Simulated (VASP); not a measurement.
# LaN (P6_3mc) in VASP: single point with r2SCAN

Aim: the single point of LaN with r2SCAN.

Program: VASP 6.6.1. These are calculated values, not measurements. Logs are shortened: lines on timing, memory, paths and dates and some standing lists are left out, and cuts for length are marked.

**1. The crystal as given**

It takes space group P6_3mc (No. 186, hexagonal). Conventional cell: a = 4.101 Å, b = 4.101 Å, c = 5.720 Å, α = 90.00°, β = 90.00°, γ = 120.00°. La (site symmetry 3m) is surrounded by 4 N at 2.41 to 2.43 Å. N (site symmetry 3m) has 4 La at 2.41 to 2.43 Å as nearest neighbours.

The cell comes from a database or a generator and needn't be the stable form of this composition.

**2. Single point, r2SCAN**

POSCAR reads:

```
LaN
1.0
    4.1008591589     -0.0000002862      0.0000000000
   -2.0504293316      3.5514483521      0.0000000000
    0.0000000000      0.0000000000      5.7199832041
La N
2 2
Direct
    0.3333333333      0.6666666667      0.9927336535
    0.6666666667      0.3333333333      0.4927336535
    0.3333333333      0.6666666667      0.4172663465
    0.6666666667      0.3333333333      0.9172663465
```

INCAR.step1 reads:

```
ALGO = Normal
EDIFF = 1E-4
ENCUT = 520
GGA = PE
ISMEAR = 0
LASPH = True
LCHARG = False
LREAL = False
LWAVE = True
NBANDS = 24
NELM = 80
PREC = Accurate
SIGMA = 0.01
```

INCAR.step2 reads:

```
ALGO = Normal
EDIFF = 1E-6
ENCUT = 520
ISIF = 2
ISMEAR = 0
ISTART = 1
LASPH = True
LCHARG = False
LMIXTAU = True
LREAL = False
LWAVE = False
METAGGA = R2SCAN
NBANDS = 24
NELM = 80
PREC = Accurate
SIGMA = 0.01
```

KPOINTS reads:

```
k-points
0
Gamma
  9 9 6
```

Potentials or basis: VASP PAW PBE potentials, release 64 (La, N).

Started as:

```
$ cat potpaw_PBE.64/La/POTCAR potpaw_PBE.64/N/POTCAR > POTCAR
$ cp INCAR.step1 INCAR
$ mpirun -np 1 vasp_std > vasp.out
$ cp INCAR.step2 INCAR
$ mpirun -np 1 vasp_std > vasp.out
```

OUTCAR:

```text
EDIFF = 1E-6
   ENCUT = 520
   ISIF = 2
   ISMEAR = 0
   ISTART = 1
   LASPH = True
   LREAL = False
   METAGGA = R2SCAN
   NELM = 80
   PREC = Accurate

 ion  position               nearest neighbor table
   1  0.333  0.667  0.993-   4 2.41   4 2.41   4 2.41   3 2.43
   2  0.667  0.333  0.493-   3 2.41   3 2.41   3 2.41   4 2.43
   3  0.333  0.667  0.417-   2 2.41   2 2.41   2 2.41   1 2.43
   4  0.667  0.333  0.917-   1 2.41   1 2.41   1 2.41   2 2.43

  LATTYP: Found a hexagonal cell.
 ALAT       =     4.1008591589
 C/A-ratio  =     1.3948255676

  Lattice vectors:

 A1 = (   4.1008591589,  -0.0000002862,   0.0000000000)
 A2 = (  -2.0504293316,   3.5514483521,   0.0000000000)
 A3 = (   0.0000000000,   0.0000000000,   5.7199832041)

Analysis of symmetry for initial positions (statically):
=====================================================================
 Subroutine PRICEL returns:
 Original cell was already a primitive cell.

 Routine SETGRP: Setting up the symmetry group for a
 hexagonal supercell.

 Subroutine GETGRP returns: Found 12 space group operations
 (whereof  6 operations were pure point group operations)
 out of a pool of 24 trial point group operations.

The static configuration has the point symmetry C_3v.
 The point group associated with its full space group is C_6v.

Analysis of symmetry for dynamics (positions and initial velocities):
=====================================================================
 Subroutine PRICEL returns:
 Original cell was already a primitive cell.

 Routine SETGRP: Setting up the symmetry group for a
 hexagonal supercell.

 Subroutine GETGRP returns: Found 12 space group operations
 (whereof  6 operations were pure point group operations)
 out of a pool of 24 trial point group operations.

The dynamic configuration has the point symmetry C_3v.
 The point group associated with its full space group is C_6v.

 Subroutine INISYM returns: Found 12 space group operations
 (whereof  6 operations are pure point group operations),
 and found     1 'primitive' translations

----------------------------------------------------------------------------------------

                                     Primitive cell

  volume of cell :      83.3058

  direct lattice vectors                    reciprocal lattice vectors
     4.100859159 -0.000000286  0.000000000     0.243851350  0.140787620  0.000000000
    -2.050429332  3.551448352  0.000000000     0.000000020  0.281575273  0.000000000
     0.000000000  0.000000000  5.719983204     0.000000000  0.000000000  0.174825688

  length of vectors
     4.100859159  4.100859159  5.719983204     0.281575273  0.281575273  0.174825688

  position of ions in fractional coordinates (direct lattice)
     0.333333333  0.666666667  0.992733653
     0.666666667  0.333333333  0.492733653
     0.333333333  0.666666667  0.417266347
     0.666666667  0.333333333  0.917266347

  ion indices of the primitive-cell ions
   primitive index   ion index
                 1           1
                 2           2
                 3           3
                 4           4

----------------------------------------------------------------------------------------

 KPOINTS: k-points

Automatic generation of k-mesh.
 Grid dimensions read from file:
 generate k-points for:    9    9    6

 Generating k-lattice:

  Cartesian coordinates                     Fractional coordinates (reciprocal lattice)
     0.027094594  0.015643069  0.000000000     0.111111111 -0.000000000  0.000000000
     0.000000002  0.031286141  0.000000000     0.000000000  0.111111111  0.000000000
     0.000000000  0.000000000  0.029137615     0.000000000  0.000000000  0.166666667

  Length of vectors
     0.031286141  0.031286141  0.029137615

  Shift w.r.t. Gamma in fractional coordinates (k-lattice)
     0.000000000  0.000000000  0.000000000

 Subroutine IBZKPT returns following result:
 ===========================================

 Found     48 irreducible k-points:

 Following reciprocal coordinates:
            Coordinates               Weight
  0.000000  0.000000  0.000000      1.000000
  0.111111 -0.000000  0.000000      6.000000
  0.222222 -0.000000  0.000000      6.000000
  0.333333 -0.000000  0.000000      6.000000
  0.444444 -0.000000  0.000000      6.000000
  0.111111  0.111111  0.000000      6.000000
[... 16 lines left out ...]
  0.333333  0.222222  0.166667     24.000000
  0.333333  0.333333  0.166667      4.000000
 [... further k-points ...]
   k-points           NKPTS =     48   k-points in BZ     NKDIM =     48   number of bands    NBANDS=     24
   number of dos      NEDOS =    301   number of ions     NIONS =      4
   total plane-waves  NPLWV =  43200
   dimension x,y,z NGX =    30 NGY =   30 NGZ =   48
   dimension x,y,z NGXF=    60 NGYF=   60 NGZF=   96
   ions per type =               2   2
   NGX,Y,Z   is equivalent  to a cutoff of  12.16, 12.16, 13.95 a.u.
   NGXF,Y,Z  is equivalent  to a cutoff of  24.32, 24.32, 27.90 a.u.
 SYSTEM =  unknown system
   PREC   = accura    normal or accurate (medium, high low for compatibility)
   ISTART =      1    job   : 0-new  1-cont  2-samecut
   ICHARG =      0    charge: 1-file 2-atom 10-const
   ISPIN  =      1    spin polarized calculation?
   LNONCOLLINEAR =      F non collinear calculations
   LSORBIT =      F    spin-orbit coupling
   LASPH  =      T    aspherical Exc in radial PAW
   ENCUT  =  520.0 eV  38.22 Ry    6.18 a.u.   7.62  7.62 10.64*2*pi/ulx,y,z
   NELM   =     80;   NELMIN=  2; NELMDL=  0     # of ELM steps
   EDIFF  = 0.1E-05   stopping-criterion for ELM
   LREAL  =      F    real-space projection
   EDIFFG = 0.1E-04   stopping-criterion for IOM
   NSW    =      0    number of steps for IOM
   IBRION =     -1    ionic relax: 0-MD 1-quasi-New 2-CG
   NFREE  =      0    steps in history (QN), initial steepest desc. (CG)
   ISIF   =      2    stress and relaxation
   ISYM   =      2    0-nonsym 1-usesym 2-fastsym
   POTIM  = 0.5000    time-step for ionic-motion
   TEBEG  =    0.0;   TEEND  =   0.0 temperature during run
   PSTRESS=    0.0 pullay stress
   NELECT =      32.0000    total number of electrons
   NUPDOWN=      -1.0000    fix difference up-down
   EMIN   =  10.00;   EMAX   =-10.00  energy-range for DOS
   EFERMI =   0.00;   METHOD = LEGACY
   ISMEAR =     0;   SIGMA  =   0.01  broadening in eV -4-tet -1-fermi 0-gaus
   EFERMI_NEDOS =   21; number of points for ismear=-14 and -15
   IALGO  =     38    algorithm
   IMIX   =      4    mixing-type and parameters
     AMIX     =   0.40;   BMIX     =  1.00
     AMIX_MAG =   1.60;   BMIX_MAG =  1.00
  volume/ion in A,a.u.               =      20.83       140.54
  Fermi-wavevector in a.u.,A,eV,Ry     =   1.190053  2.248875 19.268940  1.416227
  Thomas-Fermi vector in A             =   2.326147
   LORBIT       =      0    0 simple, 1 ext, 2 COOP (PROOUT), +10 PAW based schemes
   METAGGA = R2SCAN    functional components
   LHFCALC =     F    Hartree Fock is set to
   AEXX    =    0.0000 exact exchange contribution
   IVDW    =     0    specifies the selected vdW correction
   LEPSILON=     F    determine dielectric tensor
   LRPA    =     F    only Hartree local field effects (RPA)
 non-spin polarized calculation
 Gauss-broadening in eV      SIGMA  =   0.01
  energy-cutoff  :      520.00
  volume of cell :       83.31
 maximum number of plane-waves:      2266
   NGX = 15   NGY = 15   NGZ = 21

 number of electron      31.9999996 magnetization

 Free energy of the ion-electron system (eV)
  ---------------------------------------------------
  ext. energy  EPLUGINS =         0.00000000
  ---------------------------------------------------
  free energy    TOTEN  =       -83.92336422 eV

  energy without entropy =      -83.92336422  energy(sigma->0) =      -83.92336422

 E-fermi :   7.0157     XC(G=0): -10.4241

 val. band max:        6.9427624164   @ k =   0.3333   0.3333   0.0000
 cond. band min:       8.3487641058   @ k =   0.0000   0.0000   0.0000
 fundamental gap:      1.4060016894
 Fermi energy:         7.0156944176

 k-point     1 :       0.0000    0.0000    0.0000
  band No.  band energies     occupation
      1     -25.3290      2.00000
      2     -25.0391      2.00000
      3     -10.0033      2.00000
      4      -8.5737      2.00000
      5      -8.5737      2.00000
      6      -8.2128      2.00000
[... 16 lines left out ...]
     23      10.8064      0.00000
     24      11.1490      0.00000

 k-point     2 :       0.1111   -0.0000    0.0000
  band No.  band energies     occupation
      1     -25.3126      2.00000
      2     -25.0376      2.00000
      3      -9.9948      2.00000
      4      -8.7535      2.00000
      5      -8.6122      2.00000
      6      -8.5500      2.00000
[... 16 lines left out ...]
     23      10.9117      0.00000
     24      11.2103      0.00000

 k-point     3 :       0.2222   -0.0000    0.0000
  band No.  band energies     occupation
      1     -25.2685      2.00000
      2     -25.0362      2.00000
      3     -10.0179      2.00000
      4      -9.1619      2.00000
      5      -9.0163      2.00000
      6      -8.7033      2.00000
[... 16 lines left out ...]
     23      11.0863      0.00000
     24      11.1855      0.00000

 k-point     4 :       0.3333   -0.0000    0.0000
  band No.  band energies     occupation
      1     -25.2109      2.00000
      2     -25.0417      2.00000
      3     -10.1489      2.00000
      4      -9.6556      2.00000
      5      -9.1072      2.00000
      6      -8.7990      2.00000
[... 16 lines left out ...]
     23      11.2005      0.00000
     24      11.2521      0.00000

 k-point     5 :       0.4444   -0.0000    0.0000
  band No.  band energies     occupation
      1     -25.1633      2.00000
      2     -25.0549      2.00000
      3     -10.2785      2.00000
      4      -9.9373      2.00000
      5      -9.0314      2.00000
      6      -8.8580      2.00000
[... 16 lines left out ...]
     23      11.1970      0.00000
     24      11.2974      0.00000

 k-point     6 :       0.1111    0.1111    0.0000
  band No.  band energies     occupation
      1     -25.2823      2.00000
      2     -25.0362      2.00000
      3     -10.0008      2.00000
      4      -8.9956      2.00000
      5      -8.9583      2.00000
      6      -8.6732      2.00000
[... 16 lines left out ...]
     23      11.1053      0.00000
     24      11.2033      0.00000
[... 379 lines left out ...]
 k-point    21 :       0.4444    0.1111    0.1667
  band No.  band energies     occupation
      1     -25.1413      2.00000
      2     -25.0673      2.00000
      3     -10.3467      2.00000
      4     -10.1062      2.00000
      5      -8.9519      2.00000
      6      -8.7868      2.00000
[... 16 lines left out ...]
     23      11.1337      0.00000
     24      11.2725      0.00000

 k-point    22 :       0.2222    0.2222    0.1667
  band No.  band energies     occupation
      1     -25.1718      2.00000
      2     -25.0575      2.00000
      3     -10.2356      2.00000
      4      -9.9356      2.00000
      5      -8.9496      2.00000
      6      -8.8653      2.00000
[... 16 lines left out ...]
     23      11.1150      0.00000
     24      11.1939      0.00000

 k-point    23 :       0.3333    0.2222    0.1667
  band No.  band energies     occupation
      1     -25.1303      2.00000
      2     -25.0723      2.00000
      3     -10.2911      2.00000
      4     -10.1299      2.00000
      5      -9.0760      2.00000
      6      -8.7374      2.00000
[... 16 lines left out ...]
     23      11.0886      0.00000
     24      11.1856      0.00000

 k-point    24 :       0.3333    0.3333    0.1667
  band No.  band energies     occupation
      1     -25.0966      2.00000
      2     -25.0966      2.00000
      3     -10.2331      2.00000
      4     -10.2331      2.00000
      5      -9.1604      2.00000
      6      -8.5956      2.00000
[... 16 lines left out ...]
     23      11.1596      0.00000
     24      11.1596      0.00000

 [... further k-points ...]
[... 5 lines left out ...]
  --------------------------------------------------------------------------------------
  -------------------------------------------------------------------------------------
  Total        2.6842270      2.6842270      2.5334915     -0.0000000     -0.0000000      0.0000000
  in kB       51.6243653     51.6243653     48.7253474     -0.0000000     -0.0000000      0.0000000
  external PRESSURE =      50.6580260 kB  Pullay stress =       0.0000000 kB

 VOLUME and BASIS-vectors are now :
 -----------------------------------------------------------------------------
  energy-cutoff  :      520.00
  volume of cell :       83.31
      direct lattice vectors                 reciprocal lattice vectors
     4.100859159 -0.000000286  0.000000000     0.243851350  0.140787620  0.000000000
    -2.050429332  3.551448352  0.000000000     0.000000020  0.281575273  0.000000000
     0.000000000  0.000000000  5.719983204     0.000000000  0.000000000  0.174825688

 POSITION                                       TOTAL-FORCE (eV/Angst)
 -----------------------------------------------------------------------------------
      0.00000      2.36763      5.67842        -0.000000      0.000000     -0.072810
      2.05043      1.18382      2.81843         0.000000     -0.000000     -0.072810
      0.00000      2.36763      2.38676         0.000000      0.000000      0.072810
      2.05043      1.18382      5.24675        -0.000000     -0.000000      0.072810
 -----------------------------------------------------------------------------------
    total drift:                               -0.000000      0.000000      0.004591

  FREE ENERGIE OF THE ION-ELECTRON SYSTEM (eV)
  ---------------------------------------------------
  free  energy   TOTEN  =       -83.9233642249 eV

  energy  without entropy=      -83.9233642249  energy(sigma->0) =      -83.92336422
```

It took 5.2 min on 1 thread of Intel Xeon 6975P-C (Granite Rapids), shared host; peak memory 0.28 GiB.

What came out:

```yaml
Free_energy: -83.9234 eV
Pressure: 5.1 GPa
Largest_force: 0.073 eV/Å
Band_gap_on_the_k_mesh: 1.41 eV, indirect (least direct gap 1.57 eV)
```

Forces in eV/Å, atoms in the order of the input:
```
La   0.000  0.000 -0.073
La   0.000  0.000 -0.073
N    0.000  0.000  0.073
N    0.000  0.000  0.073
```

Caveat: the PAW data sets were made with another functional, which shifts forces and pressure a little; spin-orbit coupling is left out, which moves the levels of the heavy elements; an odd mesh through Γ misses points on the zone boundary, where band edges often lie.
